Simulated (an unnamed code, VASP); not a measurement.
# AlN in two plane-wave programs

Aim: how closely do two programs agree when they are given the same cell, functional and k mesh? The cell is taken from a series of runs on this material, whose earlier steps may have relaxed, scaled, displaced or heated it; both programs get it as it stands.

Method: plane waves, with VASP 6.6.1 beside it; PBE, in the unnamed code.

**1. The starting structure**

It takes space group I-4m2 (No. 119, tetragonal). Conventional cell: a = 3.102 Å, b = 3.102 Å, c = 4.447 Å, α = 90.00°, β = 90.00°, γ = 90.00°. Nearest to N lie 4 Al at 1.91 Å. Nearest to Al lie 4 N at 1.91 Å. Farther neighbours and most contacts between anions are not listed.

**2. VASP: zone-centre phonons, PBE, pair 1**

Second derivatives magnify differences that forces hide, and they need a tight electronic threshold.

Lines of VASP's logs that name or quote its potential files are left out.

Input file INCAR:

```
SYSTEM = AlN
PREC = Accurate
ENCUT = 600
EDIFF = 1E-08
NELM = 120
ISMEAR = 0
SIGMA = 0.01
LREAL = .FALSE.
ALGO = Normal
GGA = PE
NBANDS = 10
LORBIT = 11
LWAVE = .FALSE.
LCHARG = .FALSE.
ISIF = 2
IBRION = 8
LEPSILON = .TRUE.
LASPH = .TRUE.
GGA_COMPAT = .FALSE.
EFERMI = MIDGAP
KPAR = 2
```

Input file POSCAR:

```
AlN
1.0
    0.0000000000      2.1937878522      2.2232708075
    2.1937878522      0.0000000000      2.2232708075
    2.1937878522      2.1937878522      0.0000000000
N Al
1 1
Direct
    0.2500000000      0.2500000000      0.2500000000
    0.0000000000      0.0000000000      0.0000000000
```

Input file KPOINTS:

```
Automatic mesh
0
Gamma
12 12 12
0 0 0
```

PAW data sets: N and Al (PBE family, release 64).

The run is started by

```console
$ mpirun -np 2 vasp_std
```

Numbers of over 12 decimals in the logs are rounded to 6 here.

The program printed:

```text
[banner, memory and clock lines left out]
running    2 mpi-ranks, on    1 nodes
 distrk:  each k-point on    1 cores,    2 groups
 distr:  one band on    1 cores,    1 groups

 POSCAR found type information on POSCAR N Al
 POSCAR found :  2 types and       2 ions
 LDA part: xc-table for (Slater+PW92), standard interpolation
 POSCAR, INCAR and KPOINTS ok, starting setup
 FFT: planning ... GRIDC
 FFT: planning ... GRID_SOFT
 FFT: planning ... GRID
 WAVECAR not read
 entering main loop
       N       E                     dE             d eps       ncg     rms          rms(c)
DAV:   1     0.156393324148E+02    0.15639E+02   -0.42938E+03  3284   0.761E+02
DAV:   2    -0.160300657497E+02   -0.31669E+02   -0.30281E+02  3976   0.159E+02
DAV:   3    -0.171722203695E+02   -0.11422E+01   -0.11408E+01  3906   0.309E+01
DAV:   4    -0.171784541649E+02   -0.62338E-02   -0.62334E-02  3692   0.235E+00
DAV:   5    -0.171785323827E+02   -0.78218E-04   -0.78217E-04  3802   0.258E-01    0.849E+00
DAV:   6    -0.148581763128E+02    0.23204E+01   -0.12456E+01  3950   0.198E+01    0.282E+00
DAV:   7    -0.148540301960E+02    0.41461E-02   -0.13565E-01  3530   0.317E+00    0.198E+00
DAV:   8    -0.148486120262E+02    0.54182E-02   -0.25376E-02  3420   0.180E+00    0.525E-01
DAV:   9    -0.148476111473E+02    0.10009E-02   -0.25660E-03  3762   0.355E-01    0.224E-01
DAV:  10    -0.148476743713E+02   -0.63224E-04   -0.48481E-04  3594   0.152E-01    0.241E-02
DAV:  11    -0.148476771272E+02   -0.27558E-05   -0.21069E-05  3720   0.317E-02    0.140E-02
DAV:  12    -0.148476771943E+02   -0.67129E-07   -0.86950E-07  3628   0.821E-03    0.157E-03
DAV:  13    -0.148476771955E+02   -0.11374E-08   -0.16329E-07  3708   0.242E-03    0.962E-04
DAV:  14    -0.148476772040E+02   -0.85900E-08   -0.15062E-08  2016   0.940E-04
   1 F= -.14847677E+02 E0= -.14847677E+02  d E =0.000000E+00
 Linear response reoptimize wavefunctions to high precision
DAV:   1    -0.148476772053E+02   -0.12861E-08   -0.25252E-09  3532   0.379E-04
DAV:   2    -0.148476772053E+02   -0.12506E-11   -0.16050E-11  1804   0.405E-05
 Linear response G [H, r] |phi>, progress :
  Direction:   1
       N       E                     dE             d eps       ncg     rms
RMM:   1    -0.333913475955E+02   -0.33391E+02    0.16773E+01  7992   0.524E+01
RMM:   2    -0.302526267415E+02    0.31387E+01   -0.11595E+00  5293   0.105E+01
RMM:   3    -0.302706887372E+02   -0.18062E-01   -0.93827E-03  5373   0.106E+00
RMM:   4    -0.302715880934E+02   -0.89936E-03    0.66076E-05  5593   0.134E-01
RMM:   5    -0.302716430002E+02   -0.54907E-04   -0.21876E-04  5677   0.205E-02
RMM:   6    -0.302716482155E+02   -0.52153E-05   -0.26390E-04  5925   0.333E-03
RMM:   7    -0.302716482889E+02   -0.73449E-07   -0.26416E-04  5891   0.825E-04
RMM:   8    -0.302716485352E+02   -0.24627E-06   -0.26476E-04  5468   0.390E-04
RMM:   9    -0.302716483387E+02    0.19648E-06   -0.25338E-04  4471   0.333E-04
RMM:  10    -0.302716469472E+02    0.13915E-05   -0.19248E-04  4069   0.332E-04
RMM:  11    -0.302716464800E+02    0.46719E-06   -0.20076E-04  3599   0.333E-04
RMM:  12    -0.302716446816E+02    0.17984E-05   -0.21999E-04  2991   0.333E-04
 Linear response G [H, r] |phi>, progress :
  Direction:   2
       N       E                     dE             d eps       ncg     rms
RMM:   1    -0.294882613282E+02   -0.29488E+02    0.42790E+01  7861   0.511E+01
RMM:   2    -0.280408792912E+02    0.14474E+01   -0.10241E+00  5238   0.980E+00
RMM:   3    -0.280604888067E+02   -0.19610E-01   -0.81919E-03  5337   0.996E-01
RMM:   4    -0.280613449251E+02   -0.85612E-03    0.47241E-04  5572   0.126E-01
RMM:   5    -0.280614025616E+02   -0.57636E-04    0.14015E-04  5678   0.192E-02
RMM:   6    -0.280614052315E+02   -0.26699E-05    0.11979E-04  5920   0.320E-03
RMM:   7    -0.280614071968E+02   -0.19653E-05    0.10050E-04  5853   0.827E-04
RMM:   8    -0.280614073386E+02   -0.14174E-06    0.10015E-04  5370   0.413E-04
RMM:   9    -0.280614075456E+02   -0.20702E-06    0.10878E-04  4412   0.360E-04
RMM:  10    -0.280614083598E+02   -0.81416E-06    0.16910E-04  4023   0.357E-04
RMM:  11    -0.280614079815E+02    0.37827E-06    0.23223E-04  3530   0.358E-04
RMM:  12    -0.280614115062E+02   -0.35247E-05    0.69127E-05  2996   0.358E-04
 Linear response G [H, r] |phi>, progress :
  Direction:   3
       N       E                     dE             d eps       ncg     rms
RMM:   1    -0.314032487553E+02   -0.31403E+02    0.29646E+01  7802   0.516E+01
RMM:   2    -0.291481772026E+02    0.22551E+01   -0.11514E+00  5229   0.101E+01
RMM:   3    -0.291607342710E+02   -0.12557E-01   -0.14492E-02  5314   0.103E+00
RMM:   4    -0.291610852739E+02   -0.35100E-03   -0.19842E-04  5520   0.130E-01
RMM:   5    -0.291610912814E+02   -0.60075E-05   -0.39847E-06  5623   0.198E-02
RMM:   6    -0.291610915192E+02   -0.23778E-06    0.29663E-07  5859   0.320E-03
RMM:   7    -0.291610915743E+02   -0.55179E-07    0.98506E-08  5747   0.746E-04
[...]
RMM:   6    -0.248637331914E+00   -0.99294E-09    0.50672E-10  4911   0.139E-04
 change of polarisation eV/A/(eV/A) component  1 :     0.497     0.095     0.126
 dielectric tensor                  component  1 :     5.205     0.803     1.066
 Linear response to external field (no local field effect), progress :
  Direction:   2
[...]
RMM:   5    -0.236480263928E+00   -0.24310E-02   -0.91820E-05 15841   0.785E-02    0.110E-02
RMM:   6    -0.236642323152E+00   -0.16206E-03   -0.14355E-06 16379   0.102E-02    0.469E-03
RMM:   7    -0.236780303982E+00   -0.13798E-03   -0.57739E-07 15958   0.651E-03    0.347E-04
RMM:   8    -0.236779726343E+00    0.57764E-06   -0.10549E-09 16688   0.483E-04    0.117E-04
RMM:   9    -0.236780244138E+00   -0.51779E-06   -0.12874E-10 15179   0.274E-04    0.163E-05
RMM:  10    -0.236780351823E+00   -0.10769E-06    0.54336E-10 10872   0.384E-05    0.516E-06
 change of polarisation eV/A/(eV/A) component  2 :     0.047     0.429     0.005
 dielectric tensor                  component  2 :     0.395     4.630     0.044
 Linear response to external field, progress :
  Direction:   3
       N       E                     dE             d eps       ncg     rms          rms(c)
RMM:   1    -0.217570751858E+00   -0.21757E+00   -0.78475E-01 12477   0.228E+00
RMM:   2    -0.222857628737E+00   -0.52869E-02   -0.19662E-03  9066   0.318E-01    0.701E-01
RMM:   3    -0.219758937073E+00    0.30987E-02   -0.30304E-03  8807   0.376E-01    0.427E-01
RMM:   4    -0.233587253707E+00   -0.13828E-01   -0.49249E-03  9203   0.488E-01    0.636E-02
RMM:   5    -0.236023700076E+00   -0.24364E-02   -0.93671E-05  9231   0.792E-02    0.109E-02
RMM:   6    -0.236189478936E+00   -0.16578E-03   -0.14677E-06  9531   0.102E-02    0.473E-03
RMM:   7    -0.236326520463E+00   -0.13704E-03   -0.58579E-07  9292   0.651E-03    0.348E-04
RMM:   8    -0.236325915123E+00    0.60534E-06   -0.32135E-09  9721   0.480E-04    0.124E-04
RMM:   9    -0.236326445732E+00   -0.53061E-06   -0.13594E-09  8860   0.280E-04    0.115E-05
RMM:  10    -0.236326548712E+00   -0.10298E-06   -0.67714E-11  6216   0.355E-05    0.504E-06
 change of polarisation eV/A/(eV/A) component  3 :     0.101     0.022     0.428
 dielectric tensor                  component  3 :     0.856     0.184     4.623
 Linear response DOF=           4
 Linear response progress:
  Degree of freedom:   1/  4
       N       E                     dE             d eps       ncg     rms          rms(c)
RMM:   1    -0.233638217204E+00   -0.23364E+00    0.22244E-01 19021   0.330E+00
RMM:   2    -0.234869876543E+00   -0.12317E-02   -0.23170E-03 14593   0.457E-01    0.171E-01
RMM:   3    -0.235887986884E+00   -0.10181E-02   -0.63315E-04 14153   0.181E-01    0.853E-02
RMM:   4    -0.237805345616E+00   -0.19174E-02   -0.54743E-04 13981   0.165E-01    0.233E-02
RMM:   5    -0.237843919389E+00   -0.38574E-04   -0.17745E-05 15792   0.393E-02    0.264E-03
RMM:   6    -0.237859990159E+00   -0.16071E-04   -0.21487E-07 16281   0.367E-03    0.109E-03
RMM:   7    -0.237854896035E+00    0.50941E-05   -0.45958E-08 16068   0.156E-03    0.880E-05
RMM:   8    -0.237853914592E+00    0.98144E-06   -0.15859E-08 16563   0.197E-04    0.513E-05
RMM:   9    -0.237853922024E+00   -0.74313E-08   -0.15996E-08 16608   0.101E-04    0.444E-06
 first order change of Fermi-energy   0.34498E-04
 force on displaced ion       1 direction 1 : -13.505  -0.000   0.000
 Born effective charge ion    1 direction 1 :  -2.535   0.000   0.000
 Linear response progress:
  Degree of freedom:   2/  4
       N       E                     dE             d eps       ncg     rms          rms(c)
RMM:   1    -0.233485879748E+00   -0.23349E+00    0.22773E-01 11131   0.330E+00
RMM:   2    -0.234899480124E+00   -0.14136E-02   -0.22781E-03  8603   0.453E-01    0.172E-01
RMM:   3    -0.235906156908E+00   -0.10067E-02   -0.64607E-04  8246   0.182E-01    0.857E-02
RMM:   4    -0.237826705899E+00   -0.19205E-02   -0.56293E-04  8189   0.167E-01    0.233E-02
RMM:   5    -0.237861262081E+00   -0.34556E-04   -0.18199E-05  9216   0.395E-02    0.267E-03
RMM:   6    -0.237877129669E+00   -0.15868E-04   -0.20013E-07  9471   0.367E-03    0.111E-03
RMM:   7    -0.237871920656E+00    0.52090E-05   -0.34673E-08  9341   0.157E-03    0.845E-05
RMM:   8    -0.237871016047E+00    0.90461E-06   -0.55188E-09  9721   0.192E-04    0.500E-05
RMM:   9    -0.237871022424E+00   -0.63770E-08   -0.54170E-09  9652   0.976E-05    0.443E-06
 first order change of Fermi-energy   0.18632E+00
 force on displaced ion       1 direction 3 :   0.000   0.000 -13.749
 Born effective charge ion    1 direction 3 :   0.000   0.000  -2.544
 Linear response progress:
  Degree of freedom:   3/  4
       N       E                     dE             d eps       ncg     rms          rms(c)
RMM:   1    -0.587038820309E-02   -0.58704E-02   -0.43858E-03 23006   0.705E-01
RMM:   2    -0.524138777236E-02    0.62900E-03   -0.33336E-04 14712   0.158E-01    0.818E-02
RMM:   3    -0.515164300039E-02    0.89745E-04   -0.58356E-05 15288   0.524E-02    0.456E-02
RMM:   4    -0.515902763439E-02   -0.73846E-05   -0.48831E-05 15117   0.523E-02    0.815E-03
RMM:   5    -0.515590046995E-02    0.31272E-05   -0.21312E-06 15527   0.127E-02    0.952E-04
RMM:   6    -0.515406281742E-02    0.18377E-05   -0.53349E-08 15994   0.162E-03    0.457E-04
RMM:   7    -0.515243706898E-02    0.16257E-05    0.17099E-08 15806   0.797E-04    0.537E-05
RMM:   8    -0.515243708600E-02   -0.17022E-10    0.35455E-08 16218   0.851E-05    0.290E-05
 first order change of Fermi-energy  -0.85545E-05
 force on displaced ion       2 direction 1 : -13.503   0.000  -0.000
 Born effective charge ion    2 direction 1 :   2.535   0.000   0.000
 Linear response progress:
  Degree of freedom:   4/  4
       N       E                     dE             d eps       ncg     rms          rms(c)
RMM:   1    -0.586333988996E-02   -0.58633E-02   -0.33474E-03 13298   0.713E-01
RMM:   2    -0.530566575010E-02    0.55767E-03   -0.30229E-04  8670   0.157E-01    0.827E-02
RMM:   3    -0.521828478977E-02    0.87381E-04   -0.54168E-05  8976   0.532E-02    0.460E-02
RMM:   4    -0.522965147979E-02   -0.11367E-04   -0.49595E-05  8854   0.528E-02    0.824E-03
RMM:   5    -0.522725989837E-02    0.23916E-05   -0.19720E-06  9030   0.127E-02    0.952E-04
RMM:   6    -0.522554129241E-02    0.17186E-05   -0.35689E-08  9327   0.161E-03    0.455E-04
RMM:   7    -0.522392189607E-02    0.16194E-05   -0.10358E-08  9212   0.796E-04    0.521E-05
RMM:   8    -0.522392655634E-02   -0.46603E-08   -0.26570E-10  9453   0.842E-05    0.280E-05
 first order change of Fermi-energy  -0.18542E+00
 force on displaced ion       2 direction 3 :  -0.000  -0.000 -13.752
 Born effective charge ion    2 direction 3 :   0.000   0.000   2.545
 Born effective charges drift removed
 Linear response finished
```

Parts of OUTCAR (step 2):

```text
ion  position               nearest neighbor table
   1  0.250  0.250  0.250-   2 1.91   2 1.91   2 1.91   2 1.91
   2  0.000  0.000  0.000-   1 1.91   1 1.91   1 1.91   1 1.91

  LATTYP: Found a body centered tetragonal cell.
 ALAT       =     3.1024845336
 C/A-ratio  =     1.4332195912

 Subroutine GETGRP returns: Found  8 space group operations
 (whereof  8 operations were pure point group operations)

The static configuration has the point symmetry D_2d.

 Found    163 irreducible k-points:

   k-points           NKPTS =    163   k-points in BZ     NKDIM =    163   number of bands    NBANDS=     10

   dimension x,y,z NGX =    28 NGY =   28 NGZ =   28
   dimension x,y,z NGXF=    56 NGYF=   56 NGZF=   56

   ENCUT  =  600.0 eV  44.10 Ry    6.64 a.u.   6.24  6.24  6.20*2*pi/ulx,y,z

   NELECT =       8.0000    total number of electrons

 k-points in reciprocal lattice and weights: Automatic mesh
   0.00000000  0.00000000  0.00000000       0.001
   0.08333333  0.00000000  0.00000000       0.005
   0.16666667  0.00000000  0.00000000       0.005
   0.25000000  0.00000000  0.00000000       0.005
   0.33333333  0.00000000  0.00000000       0.005
   0.41666667  0.00000000  0.00000000       0.005
   0.50000000  0.00000000  0.00000000       0.002
   0.08333333  0.08333333  0.00000000       0.001
   0.16666667  0.08333333  0.00000000       0.005
[...]
-0.33333333  0.16666667  0.50000000       0.002
  -0.25000000  0.25000000  0.50000000       0.001

 average (electrostatic) potential at core
       1 -60.2282       2 -71.9859

  Total       -0.0405243     -0.0405243     -0.2889388      0.0000000      0.0000000      0.0000000
  in kB       -3.0339960     -3.0339960    -21.6324053      0.0000000      0.0000000      0.0000000
  external PRESSURE =      -9.2334658 kB  Pullay stress =       0.0000000 kB

  energy-cutoff  :      600.00
  volume of cell :       21.40
      direct lattice vectors                 reciprocal lattice vectors
     0.000000000  2.193787852  2.223270808    -0.227916295  0.227916295  0.224893881
     2.193787852  0.000000000  2.223270808     0.227916295 -0.227916295  0.224893881
     2.193787852  2.193787852  0.000000000     0.227916295  0.227916295 -0.224893881

 POSITION                                       TOTAL-FORCE (eV/Angst)
 -----------------------------------------------------------------------------------
      1.09689      1.09689      1.11164         0.000000      0.000000     -0.000000
      0.00000      0.00000      0.00000        -0.000000     -0.000000      0.000000
 -----------------------------------------------------------------------------------
    total drift:                                0.000000      0.000000      0.000000

 MACROSCOPIC STATIC DIELECTRIC TENSOR (including local field effects in DFT)
 ------------------------------------------------------
           4.630143    -0.000000     0.000000
           0.000000     4.630143     0.000000
           0.000000    -0.000000     4.622512
 ------------------------------------------------------

 PIEZOELECTRIC TENSOR (including local field effects)  for field in x, y, z        (C/m^2)
          XX          YY          ZZ          XY          YZ          ZX
  --------------------------------------------------------------------------------
  x     0.00000    -0.00000     0.00000     0.00000    -0.63250     0.00000
  y    -0.00000     0.00000    -0.00000     0.00000     0.00000    -0.63250
  z     0.00000     0.00000     0.00000    -0.63220     0.00000     0.00000

 BORN EFFECTIVE CHARGES (including local field effects) (in |e|, cummulative output)
 ---------------------------------------------------------------------------------
 ion    1
    1    -2.53488     0.00000    -0.00000
    2     0.00000    -2.53488     0.00000
    3     0.00000     0.00000    -2.54448
 ion    2
    1     2.53488     0.00000     0.00000
    2     0.00000     2.53488     0.00000
    3     0.00000     0.00000     2.54448

 Eigenvectors and eigenvalues of the dynamical matrix
 ----------------------------------------------------

   1 f  =   19.093729 THz   119.969437 2PiTHz  636.898239 cm-1    78.965282 meV
             X         Y         Z           dx          dy          dz
      1.096894  1.096894  1.111635     0.000000   -0.000000    0.811369
      0.000000  0.000000  0.000000    -0.000000   -0.000000   -0.584534

   2 f  =   18.922366 THz   118.892732 2PiTHz  631.182188 cm-1    78.256582 meV
             X         Y         Z           dx          dy          dz
      1.096894  1.096894  1.111635     0.811419    0.000000    0.000000
      0.000000  0.000000  0.000000    -0.584465    0.000000    0.000000

   3 f  =   18.922366 THz   118.892732 2PiTHz  631.182188 cm-1    78.256582 meV
             X         Y         Z           dx          dy          dz
      1.096894  1.096894  1.111635     0.000000   -0.811419   -0.000000
      0.000000  0.000000  0.000000    -0.000000    0.584465    0.000000

   4 f/i=    0.000771 THz     0.004846 2PiTHz    0.025726 cm-1     0.003190 meV
             X         Y         Z           dx          dy          dz
      1.096894  1.096894  1.111635    -0.541755    0.219318   -0.000000
      0.000000  0.000000  0.000000    -0.752125    0.304482   -0.000000

   5 f/i=    0.000771 THz     0.004846 2PiTHz    0.025726 cm-1     0.003190 meV
             X         Y         Z           dx          dy          dz
      1.096894  1.096894  1.111635    -0.219318   -0.541755    0.000000
      0.000000  0.000000  0.000000    -0.304482   -0.752125    0.000000

   6 f/i=    0.000855 THz     0.005374 2PiTHz    0.028529 cm-1     0.003537 meV
             X         Y         Z           dx          dy          dz
      1.096894  1.096894  1.111635     0.000000    0.000000    0.584534
      0.000000  0.000000  0.000000     0.000000    0.000000    0.811369

 MACROSCOPIC STATIC DIELECTRIC TENSOR IONIC CONTRIBUTION
 ------------------------------------------------------
           4.023541    -0.000000     0.000000
          -0.000000     4.023541    -0.000000
           0.000000    -0.000000     3.981412
 ------------------------------------------------------

 ELASTIC MODULI CONTR FROM IONIC RELAXATION (kBar)
 Direction    XX          YY          ZZ          XY          YZ          ZX
 --------------------------------------------------------------------------------
 XX           0.0000      0.0000      0.0000      0.0000      0.0000      0.0000
 YY           0.0000      0.0000      0.0000      0.0000      0.0000      0.0000
 ZZ           0.0000      0.0000      0.0000      0.0000      0.0000      0.0000
 XY           0.0000      0.0000      0.0000   -317.2464      0.0000      0.0000
 YZ           0.0000      0.0000      0.0000      0.0000   -322.0431      0.0000
 ZX           0.0000      0.0000      0.0000      0.0000      0.0000   -313.2428
 --------------------------------------------------------------------------------

 PIEZOELECTRIC TENSOR IONIC CONTR  for field in x, y, z        (C/m^2)
          XX          YY          ZZ          XY          YZ          ZX
  --------------------------------------------------------------------------------
  x     0.00000     0.00000     0.00000     0.00000     1.07111    -0.00000
  y     0.00000     0.00000     0.00000    -0.00000     0.00000     1.05637
  z     0.00000     0.00000     0.00000     1.05752     0.00000    -0.00000
```

(Continued in part 2 of 2.)

[Lines on the potential files, build, host, timing and source positions are cut from VASP's logs without a mark.]

[Logs are printed without paths, hosts, clocks, repeated set-up lines and the standing remarks that a program may print on its own settings, such as how far it seeks lower states.]

[Hosts, paths, dates, database ids (printed as entryN), source tags and the programs' standing remarks are cut or masked in the printed files.]

[VASP runs that did not converge can be left out without a line of their own.]
